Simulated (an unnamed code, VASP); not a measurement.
# Cross-check of SnC2 between VASP and the unnamed code

One calculation is typed for both programs; each brings its own data sets and cutoff. How far apart do they land? The cell is invented: As first built, before any earlier steps moved the atoms (in the runner's words): it takes the CaC2 structure with some of its atoms replaced by other elements, volume scaled by an estimate. It may not be a known or stable phase. The cell is taken from a series of VASP runs on this material, whose earlier steps may have relaxed, scaled or displaced it; both programs get it as it stands.

Method: plane waves, with VASP 6.6.1 beside it; relaxation of cell and atoms at PBE, in the unnamed code.

## 1. The structure

It takes space group R-3m (No. 166, trigonal). The conventional cell has a = 3.483 Å, b = 3.483 Å, c = 11.708 Å, α = 90.00°, β = 90.00°, γ = 120.00°. Nearest to Sn lie 6 C at 2.39 Å. Nearest to C lie 1 C at 1.33 Å and 3 Sn at 2.39 Å. As first built, before any earlier steps moved the atoms (in the runner's words): sites of the CaC2 structure (space group 166) filled with other elements, volume scaled by an estimate. Farther neighbours are not listed.

As a file:

```xyz
3
Lattice="1.7415 1.0055 3.9025 -1.7415 1.0055 3.9025 0.0000 -2.0109 3.9025" Properties=species:S:1:pos:R:3 pbc="T T T"
Sn    0.0000    0.0000    0.0000
C     0.0000    0.0000    6.5168
C     0.0000    0.0000    5.1907
```

## 2. VASP: relaxation of cell and atoms, PBE

The relaxed volume is the usual yardstick between codes: its relative difference is about their pressure difference at one cell divided by the bulk modulus.

Lines of VASP's logs that name or quote its potential files are left out.

The input, INCAR:

```
SYSTEM = SnC2
PREC = Accurate
ENCUT = 520
EDIFF = 1E-06
NELM = 100
ISMEAR = -1
SIGMA = 0.05
LREAL = .FALSE.
ALGO = Normal
GGA = PE
LORBIT = 11
LWAVE = .FALSE.
LCHARG = .FALSE.
KPAR = 4
IBRION = 2
NSW = 60
ISIF = 3
EDIFFG = -0.01
```

The input, POSCAR:

```
SnC2
1.0
    1.7415100189      1.0054612956      3.9025001554
   -1.7415100189      1.0054612956      3.9025001554
    0.0000000000     -2.0109225911      3.9025001554
Sn C
1 2
Direct
    0.0000000000      0.0000000000      0.0000000000
    0.5566348964      0.5566348964      0.5566348964
    0.4433651036      0.4433651036      0.4433651036
```

The input, KPOINTS:

```
Automatic mesh
0
Gamma
8 8 8
0 0 0
```

The projector-augmented-wave data sets are Sn_d and C (PBE family, release 64).

The run is started by

```
mpirun -np 4 vasp_std
```

Numbers of over 12 decimals in the logs are rounded to 6 here.

The program printed:

```text
[banner, memory and clock lines left out]
running    4 mpi-ranks, on    1 nodes
 distrk:  each k-point on    1 cores,    4 groups
 distr:  one band on    1 cores,    1 groups

 POSCAR found type information on POSCAR SnC
 POSCAR found :  2 types and       3 ions
 LDA part: xc-table for (Slater+PW92), standard interpolation
 POSCAR, INCAR and KPOINTS ok, starting setup
 FFT: planning ... GRIDC
 FFT: planning ... GRID_SOFT
 FFT: planning ... GRID
 WAVECAR not read
 entering main loop
       N       E                     dE             d eps       ncg     rms          rms(c)
DAV:   1     0.148366152179E+03    0.14837E+03   -0.11566E+04  1993   0.202E+03
DAV:   2    -0.790682698722E+01   -0.15627E+03   -0.15304E+03  2181   0.435E+02
DAV:   3    -0.212983256876E+02   -0.13391E+02   -0.13215E+02  2531   0.112E+02
DAV:   4    -0.216139556587E+02   -0.31563E+00   -0.31523E+00  2331   0.192E+01
DAV:   5    -0.216237857974E+02   -0.98301E-02   -0.98294E-02  2893   0.313E+00    0.769E+00
DAV:   6    -0.193383341800E+02    0.22855E+01   -0.68799E+00  2740   0.263E+01    0.347E+00
DAV:   7    -0.192893823462E+02    0.48952E-01   -0.81001E-01  2587   0.575E+00    0.169E+00
DAV:   8    -0.192843572570E+02    0.50251E-02   -0.60027E-02  2398   0.298E+00    0.342E-01
DAV:   9    -0.192843816156E+02   -0.24359E-04   -0.77920E-03  2731   0.958E-01    0.911E-02
DAV:  10    -0.192845435360E+02   -0.16192E-03   -0.94510E-04  2349   0.332E-01    0.455E-02
DAV:  11    -0.192845861067E+02   -0.42571E-04   -0.10069E-04  2706   0.993E-02    0.163E-02
DAV:  12    -0.192845919459E+02   -0.58392E-05   -0.15172E-05  2286   0.585E-02    0.377E-03
DAV:  13    -0.192845918952E+02    0.50676E-07   -0.68753E-07  1962   0.903E-03
   1 F= -.19284592E+02 E0= -.19282278E+02  d E =-.192846E+02
[...]
2 F= -.19285025E+02 E0= -.19282628E+02  d E =-.433532E-03
[...]
3 F= -.19285046E+02 E0= -.19282630E+02  d E =-.453810E-03
[...]
4 F= -.19285119E+02 E0= -.19282646E+02  d E =-.730918E-04
 trial-energy change:   -0.000073  1 .order   -0.000073   -0.000329    0.000183
 step:   0.2127(harm=  0.2127)  dis= 0.00123  next Energy=   -19.285152 (dE=-0.106E-03)
 bond charge predicted
       N       E                     dE             d eps       ncg     rms          rms(c)
DAV:   1    -0.192851715619E+02   -0.53080E-04   -0.32079E-03  2027   0.606E-01    0.292E-02
DAV:   2    -0.192851600133E+02    0.11549E-04   -0.71847E-05  2685   0.124E-01    0.174E-02
DAV:   3    -0.192851526583E+02    0.73550E-05   -0.14393E-05  2391   0.853E-02    0.304E-03
DAV:   4    -0.192851521881E+02    0.47019E-06   -0.17984E-06  1757   0.175E-02
   5 F= -.19285152E+02 E0= -.19282700E+02  d E =-.106483E-03
 curvature:  -0.24 expect dE=-0.559E-05 dE for cont linesearch -0.140E-08
 trial: gam= 0.07008 g(F)=  0.748E-05 g(S)=  0.157E-04 ort =-0.363E-05 (trialstep = 0.307E+00)
 search vector abs. value=  0.338E-04
 reached required accuracy - stopping structural energy minimisation
```

OUTCAR, selected parts (step 2):

```text
ion  position               nearest neighbor table
   1  0.000  0.000  0.000-   2 2.39   2 2.39   3 2.39   3 2.39   2 2.39   3 2.39
   2  0.557  0.557  0.557-   3 1.33   1 2.39   1 2.39   1 2.39
   3  0.443  0.443  0.443-   2 1.33   1 2.39   1 2.39   1 2.39

  LATTYP: Found a trigonal (rhomboedric) cell.
 ALAT       =     4.3901386112
 COS(alpha) =     0.6852791647

 Subroutine GETGRP returns: Found 12 space group operations
 (whereof 12 operations were pure point group operations)

The static configuration has the point symmetry D_3d.

 Found     65 irreducible k-points:

   k-points           NKPTS =     65   k-points in BZ     NKDIM =     65   number of bands    NBANDS=     15

   dimension x,y,z NGX =    36 NGY =   36 NGZ =   36
   dimension x,y,z NGXF=    72 NGYF=   72 NGZF=   72

   ENCUT  =  520.0 eV  38.22 Ry    6.18 a.u.   8.16  8.16  8.16*2*pi/ulx,y,z

   NELECT =      22.0000    total number of electrons

 k-points in reciprocal lattice and weights: Automatic mesh
   0.00000000  0.00000000  0.00000000       0.002
   0.12500000  0.00000000  0.00000000       0.012
   0.25000000  0.00000000  0.00000000       0.012
   0.37500000  0.00000000  0.00000000       0.012
   0.50000000  0.00000000  0.00000000       0.006
   0.12500000  0.12500000  0.00000000       0.012
   0.25000000  0.12500000 -0.00000000       0.023
   0.37500000  0.12500000  0.00000000       0.023
   0.50000000  0.12500000  0.00000000       0.023
[...]
-0.37500000  0.50000000  0.37500000       0.012
   0.50000000  0.50000000  0.50000000       0.002

 average (electrostatic) potential at core
       1 -99.6277       2 -47.4303       3 -47.4303

 E-fermi :   7.5707

 k-point     1 :       0.0000    0.0000    0.0000
  band No.  band energies     occupation
    ...
      6      -8.1559      2.00000
      7      -1.2527      2.00000
      8       0.4557      2.00000
      9       4.7192      2.00000
     10       4.7192      2.00000
     11      10.5381      0.00000
     12      10.5381      0.00000
     13      10.8135      0.00000
     14      12.7239      0.00000
     15      14.2983      0.00000

 k-point     2 :       0.1250    0.0000    0.0000
  band No.  band energies     occupation
    ...
      6      -7.9987      2.00000
      7      -1.3298      2.00000
      8       0.7315      2.00000
      9       4.2445      2.00000
     10       4.6998      2.00000
     11       9.3085      0.00000
     12       9.7596      0.00000
     13      10.6870      0.00000
     14      13.1532      0.00000
     15      14.7523      0.00000

 k-point     3 :       0.2500    0.0000    0.0000
  band No.  band energies     occupation
    ...
      6      -7.5767      2.00000
      7      -1.4431      2.00000
      8       1.3397      2.00000
      9       3.1335      2.00000
     10       4.6782      2.00000
     11       7.7768      0.03188
     12       8.4838      0.00000
     13       9.9569      0.00000
     14      12.8953      0.00000
     15      15.3716      0.00000

  Total       -0.0221167     -0.0221167     -0.0004625      0.0000000     -0.0000000      0.0000000
  in kB       -0.8644094     -0.8644095     -0.0180744      0.0000000     -0.0000000      0.0000000
  external PRESSURE =      -0.5822978 kB  Pullay stress =       0.0000000 kB

  energy-cutoff  :      520.00
  volume of cell :       40.99
      direct lattice vectors                 reciprocal lattice vectors
     1.738088144  1.003485675  3.917219962     0.287672407  0.166087739  0.085094362
    -1.738088144  1.003485675  3.917219962    -0.287672407  0.166087739  0.085094362
    -0.000000000 -2.006971350  3.917219962     0.000000000 -0.332175478  0.085094362

 POSITION                                       TOTAL-FORCE (eV/Angst)
 -----------------------------------------------------------------------------------
      0.00000     -0.00000      0.00000        -0.000000     -0.000000      0.000000
     -0.00000      0.00000      6.53865        -0.000000      0.000000      0.008807
     -0.00000      0.00000      5.21301         0.000000     -0.000000     -0.008807
 -----------------------------------------------------------------------------------
    total drift:                               -0.000000      0.000000     -0.000000

  FREE ENERGIE OF THE ION-ELECTRON SYSTEM (eV)
  ---------------------------------------------------
  free  energy   TOTEN  =       -19.2851521881 eV

  energy  without entropy=      -19.2802473718  energy(sigma->0) =      -19.28269978

 reached required accuracy - stopping structural energy minimisation

 total charge
# of ion       s       p       d       tot
------------------------------------------
    1        1.150   0.986  10.104  12.240
    2        0.898   1.556   0.000   2.455
    3        0.898   1.556   0.000   2.455
--------------------------------------------------
tot          2.947   4.099  10.104  17.150

[... 3 further parts left out ...]
```

CONTCAR:

```
SnC2
   1.00000000000000
     1.7380881437344005    1.0034856749497858    3.9172199619224477
    -1.7380881437344005    1.0034856749497858    3.9172199619224477
    -0.0000000000000000   -2.0069713497993908    3.9172199619223504
  Sn              C
     1     2
Direct
     0.0000000000000000    0.0000000000000000    0.0000000000000000
     0.5564020805395739    0.5564020805395739    0.5564020805395739
     0.4435979194604261    0.4435979194604261    0.4435979194604260
```

The run keeps the 12 symmetry operations of its start, so it cannot find a distortion of lower symmetry.

## 3. The unnamed code: relaxation of cell and atoms, PBE

The unnamed code runs on its default PAW (the set named soft_2) files.

The same cell, functional, mesh and smearing now go to the unnamed code, which takes its cutoff from its data sets.

The input, input.yaml:

```yaml
crystal:
  lattice:
    - [1.7415100189, 1.0054612956, 3.9025001554]
    - [-1.7415100189, 1.0054612956, 3.9025001554]
    - [0.0, -2.0109225911, 3.9025001554]
  atoms:
    - { symbol: Sn, position: [0.0, 0.0, 0.0] }
    - { symbol: C, position: [0.5566348964, 0.5566348964, 0.5566348964] }
    - { symbol: C, position: [0.4433651036, 0.4433651036, 0.4433651036] }
hamiltonian:
  xc: pbe
  pseudopotentials: { kind: paw }
kpoints:
  mp_grid: { grid: [8, 8, 8] }
scf:
  occupations: { method: fermi_dirac, width: 0.05 }
relax:
  f_tol: 0.01
  max_steps: 60
  cell: { stress_tol: 0.05 }
output:
  forces: true
  stress: true
  write_density: true
  write_potential: true
  elf: true
  volumetric_format: npy
```

The run is started by

```
dft run input.yaml --threads 4 --pin off --max-ram 9216MiB --backend cpu --events-out ev --progress --plain --runs-dir out
```

The program printed:

```text
Engine: dft, aarch64-unknown-linux-gnu
Pseudopotentials: kind: paw
Pseudopotential: Sn, paw, valence charge 14, recommended cutoff 420 eV (normal), Sn.paw
Pseudopotential: C, paw, valence charge 4, recommended cutoff 420 eV (normal), C.paw
Functional definition: PBE
  parameter kappa = 0.804
  parameter beta = 0.066725
  exchange = pbe_x(kappa = kappa, mu = beta*pi^2/3)
  correlation = pbe_c(beta = beta)
Crystal: 3 atoms, lattice volume = 41.000 Å³
Basis set: ecut = 420 eV, 793 PW (Γ), exchange–correlation on 60×60×60 points (8 copies of the dense FFT grid, shifted against one another)
Bands: 15, of which v1, the nominal top of the filled ones, is band 11 counted from 1 (10 counted from 0)
Symmetry: 12 space group operations
Space group: R-3m (ITA 166), of the structure as read, at distance tolerance 3.4e-5 Å
k-points: 65 of 512
Non-local potential: Sn, projectors of the file, l = 0: 2, l = 1: 2, l = 2: 2, l = 3: 2
Non-local potential: C, projectors of the file, l = 0: 2, l = 1: 2, l = 2: 1
PAW form: soft (Blöchl's): semilocal exchange-correlation on the pseudo side does not see the compensation charge
PAW one-centre angular grid: Sn, 590 points (default); XC on 64 Gauss nodes
PAW one-centre angular grid: C, 110 points (default); XC on 64 Gauss nodes
Initial density: superposition of atomic densities (neutral atoms: chi_scale 0, normalization atom), corrected by the library's trained network
Initial wavefunctions: pseudopotential atomic-orbital guess
Functional: x = pbe(κ = 0.804, μ = 0.219515), c = pbe(β = 0.066725)
SCF iter   1: F=—  HF=-6523.090815 eV  |F-HF|=—  |Δ(HF+E_count)|=         —  Δρ=2.51e-3  dr2=2.43e-3  ethr=1.77e-3  ⟨swp⟩=6.0  Hψ=5451  notcnv=0
preconditioner: auto → Kerker (q_TF=auto, 2.459 Å⁻¹)  [metal: Δε(μ)=0.087 eV  Ē_g=17.854 eV  σ=0.050 eV  W_gap=0.35  n_scr=14 (ndim 8)  ℏωp=27.2 eV  f_vac=0.001  D(μ)=0.53/eV (n_scr^D=0)]
SCF iter   2: F=—  HF=-6523.091495 eV  |F-HF|=—  |Δ(HF+E_count)|=   6.80e-4  Δρ=1.53e-3  dr2=7.80e-4  ethr=1.10e-5  ⟨swp⟩=2.2  Hψ=2212  notcnv=0
SCF iter   3: F=—  HF=-6523.092084 eV  |F-HF|=—  |Δ(HF+E_count)|=   5.90e-4  Δρ=3.64e-4  dr2=5.09e-5  ethr=3.55e-6  ⟨swp⟩=2.8  Hψ=1675  notcnv=0
SCF iter   4: F=—  HF=-6523.092073 eV  |F-HF|=—  |Δ(HF+E_count)|=   1.15e-5  Δρ=1.71e-4  dr2=1.41e-5  ethr=2.31e-7  ⟨swp⟩=2.4  Hψ=1535  notcnv=0
SCF iter   5: F=—  HF=-6523.092080 eV  |F-HF|=—  |Δ(HF+E_count)|=   7.59e-6  Δρ=4.40e-5  dr2=1.23e-6  ethr=6.41e-8  ⟨swp⟩=2.6  Hψ=1684  notcnv=0
SCF iter   6: F=-6523.092081 eV  HF=-6523.092081 eV  |F-HF|=3.38e-8  |Δ(HF+E_count)|=   6.65e-7  Δρ=1.04e-5  dr2=4.17e-8  ethr=4.55e-10  ⟨swp⟩=7.2  Hψ=6324  notcnv=0
SCF 1 converged in 6 iterations: F = -6523.092081 eV  dr2 = 4.17e-8
  greatest PAW one-centre occupation: 0.992 electrons in one spin orbital (limit 2), on the Sn atom at site 0 (counted from 0), in its partial waves of l = 2
relax step   1: F+E_penalty+E_count = -6523.09208109 eV  Δ(F+E_penalty+E_count) = +0.000e0 eV  max|allowed force component| = 1.221e-1 eV/Å  Δτ_max = 0.0000 Å  P = -0.146 GPa  Ω = 41.000 Å³  (6 SCF iters, dr2 threshold 1.00e-7 eV, accepted)
[...]
relax step   2: F+E_penalty+E_count = -6523.09213606 eV  Δ(F+E_penalty+E_count) = -5.496e-5 eV  max|allowed force component| = 3.646e-2 eV/Å  Δτ_max = 0.0057 Å  P = -0.158 GPa  Ω = 40.936 Å³  energy of the carried Pulay correction = +1.163e-4 eV  (5 SCF iters, dr2 threshold 3.00e-7 eV, rejected (line search))
[...]
relax step   3: F+E_penalty+E_count = -6523.09277291 eV  Δ(F+E_penalty+E_count) = -6.918e-4 eV  max|allowed force component| = 7.603e-4 eV/Å  Δτ_max = 0.0033 Å  P = +0.030 GPa  Ω = 40.952 Å³  energy of the carried Pulay correction = +8.753e-5 eV  (7 SCF iters, accepted)
[...]
relax step   4: F+E_penalty+E_count = -6523.09264401 eV  Δ(F+E_penalty+E_count) = +1.289e-4 eV  max|allowed force component| = 8.519e-4 eV/Å  Δτ_max = 0.0000 Å  P = +0.028 GPa  Ω = 40.952 Å³  stress off target by 3.70e-2 GPa  SCF on the basis re-selected at this cell (its energy is not comparable with the rows above)  (4 SCF iters)
basis re-selected at this cell: Δ(F+E_penalty+E_count) = +1.289e-4 eV, ΔP = -0.003 GPa vs the last step (what re-selecting the basis moved, of the pressure what is left beyond the Pulay correction that the steps carried, after the strain that the cell walked since its last selection, with what the two solves' SCF thresholds leave and, on support functions, any second-order correction that the steps lacked; it is no m [...]
SCF converged after 4 iterations
Free energy (F): -6523.092644 eV
Harris-Foulkes:  -6523.092644 eV  (|F-HF|=4.55e-12)
Internal energy: -6523.087744 eV  (E = F + TS)
E sigma→0 (E₀):  -6523.090194 eV
Entropy (-TS):   -0.004900 eV (-1.633 meV/atom)
Fermi energy:    10.413302 eV
--- Per-component energies (eV) ---
  E_band       = -66.812000
  E_kinetic    = 360.529370
  E_local      = -1027.919719  (includes V_loc(G=0)·N_el)
  E_nonlocal   = 23.523928
  E_hartree    = 580.629298
  E_xc         = -476.437901
  E_vxc        = -212.379542  (∫ρ·V_xc dr)
  E_paw        = -4336.809264  (= ΣΔE_a)
  E_vpaw       = -371.824732  (= ΣTr[D̂ρ^β])
  E_aug_tail   = 0.000013  (compensation charges beyond the density's cutoff)
  E_ewald      = -1646.603468
  E_smearing   = -0.004900  (= −TS)
  E_closure    = 0.000000  (closes the sum)
  Σ components = -6523.092644   (vs F -6523.092644, Δ=0.00e0)
--- Forces (eV/Å), atoms counted from 1 ---
  atom   1  Sn     0.00000000     0.00000000     0.00000000
  atom   2  C     -0.00000000    -0.00000000    -0.00085194
  atom   3  C     -0.00000000     0.00000000     0.00085194
  max |Σ_I F_I| component: 7.40e-17 eV/Å
--- Stress (GPa, compression-positive) ---
        0.036993       0.000000       0.000000
        0.000000       0.036993      -0.000000
        0.000000      -0.000000       0.009209
  P = ⅓ Tr σ = 0.0277 GPa (0.277 kbar)
--- Band table (eV; the first three rows and the last of 65) ---
  k-point 0: bands = [... 7 lower, 3.2892, 7.5546, 7.5546, 13.3884, 13.3884, 13.6475, 15.5672, 17.1435]
  k-point 1: bands = [... 7 lower, 3.5640, 7.0782, 7.5353, 12.1548, 12.6078, 13.5237, 15.9965, 17.5983]
  k-point 2: bands = [... 7 lower, 4.1708, 5.9636, 7.5134, 10.6210, 11.3294, 12.7975, 15.7354, 18.2096]
  k-point 64: bands = [... 7 lower, 6.8540, 7.8104, 7.8104, 12.4879, 12.4879, 12.9742, 13.0286, 17.5494]
--- Relaxed structure (3 steps of the walk, 2 accepted, 1 SCFs on fresh bases) ---
  F+E_penalty+E_count = -6523.09264401 eV   max|allowed force component| = 8.519e-4 eV/Å   (the final SCF, on the basis selected at the relaxed cell)
  cell:  # Å, volume = 40.9519 Å³
    - [1.737593, 1.003200, 3.915499]
    - [-1.737593, 1.003200, 3.915499]
    - [0, -2.006400, 3.915499]
  atoms:
    - { symbol: Sn, position: [0, 0, 0] }
    - { symbol: C, position: [0.556351, 0.556351, 0.556351] }
    - { symbol: C, position: [0.443649, 0.443649, 0.443649] }
```

The job ended after 2.8 s (4 threads of Arm Neoverse V2, shared host; peak memory 0.37 GiB).

## 4. Differences

Known differences besides the potentials themselves: both relaxations stop at a tolerance, which leaves soft axes loose, and VASP keeps its plane-wave basis; the cutoff is 420 eV in the unnamed code and 520 eV in VASP; VASP leaves aspherical gradient terms in its spheres out (LASPH is not set), the unnamed code keeps them; the unnamed code adds a Pulay correction to the stress that steers its cell, VASP none. Total energies have different zeros and are not compared.

Both answers:

```
                                         quantity  unnamed  VASP  difference
                                      volume (Å³)   40.95  40.99     -0.10 %
edge a after relaxation, in the typed setting (Å)   4.400  4.401     -0.04 %
```

The walks stopped with 0.03 GPa left in the unnamed code and -0.06 GPa in VASP; each walk ends within a tolerance, so the volume difference is uncertain by about these residues over the bulk modulus, most in soft cells.

## 5. Results

```
difference in volume (relaxation of cell and atoms, PBE) : -0.10 %
```

The difference in volume is -0.10 % (relaxation of cell and atoms, PBE), within the 1.2 % picked in this series as the mark of a large difference, as far as the stopping tolerances let one tell. How closely two codes agree says nothing of how well the functional describes the real material.

[Lines on the potential files, build, host, timing and source positions are cut from VASP's logs without a mark.]

[Logs are printed without paths, hosts, clocks, repeated set-up lines and the standing remarks that a program may print on its own settings, such as how far it seeks lower states.]

[Hosts, paths, dates, database ids (printed as entryN), source tags and the programs' standing remarks are cut or masked in the printed files.]
